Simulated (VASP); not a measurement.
## LaBi: equation of state with PBE

**The experiment to reproduce.**

From “Tuning the electronic and the crystalline structure of LaBi by pressure”, 2016, arxiv:1607.03560, for a powder of LaBi: bulk modulus 52 ± 1 GPa.

The system is LaBi.

```
Bi La
1.0
     0.00000    3.28250    3.28250
     3.28250    0.00000    3.28250
     3.28250    3.28250    0.00000
Bi La
1 1
Direct
  0.50000 0.50000 0.50000
  0.00000 0.00000 0.00000
```

- Program: VASP 6.6.1
- Task: equation of state
- Functional: PBE
- Potentials or basis: VASP PAW PBE potentials, release 64 (Bi_d, La)
- Cutoff: 520 eV
- k mesh: 7 × 7 × 7
- Occupations: fermi-dirac, width 0.05 eV
- Spin: no spin polarisation

```
Equilibrium volume                      : 36.90 Å³/atom
Bulk modulus                            : 48 GPa
Pressure derivative of the bulk modulus : 4.3
```

Energy against volume, from the lowest point:
| volume (Å³/atom) | energy (meV/atom) |
| --- | --- |
| 33.246 | 64.34 |
| 33.954 | 40.27 |
| 34.661 | 22.39 |
| 35.368 | 10.05 |
| 36.076 | 2.76 |
| 36.783 | 0.00 |
| 37.490 | 1.32 |

All runs of the series together: 4 min on 1 thread of Intel(R) Xeon(R) Platinum 8488C (Sapphire Rapids), with other jobs on the host.

Measured bulk modulus of LaBi: 52 GPa (powder; “Tuning the electronic and the crystalline structure of LaBi by pressure”, 2016, arxiv:1607.03560). This calculation gives 48 GPa (-8.5 %). The fit is for a static lattice scaled at fixed shape and fixed fractional positions.

 PBE usually gives volumes a little too large and moduli too small.
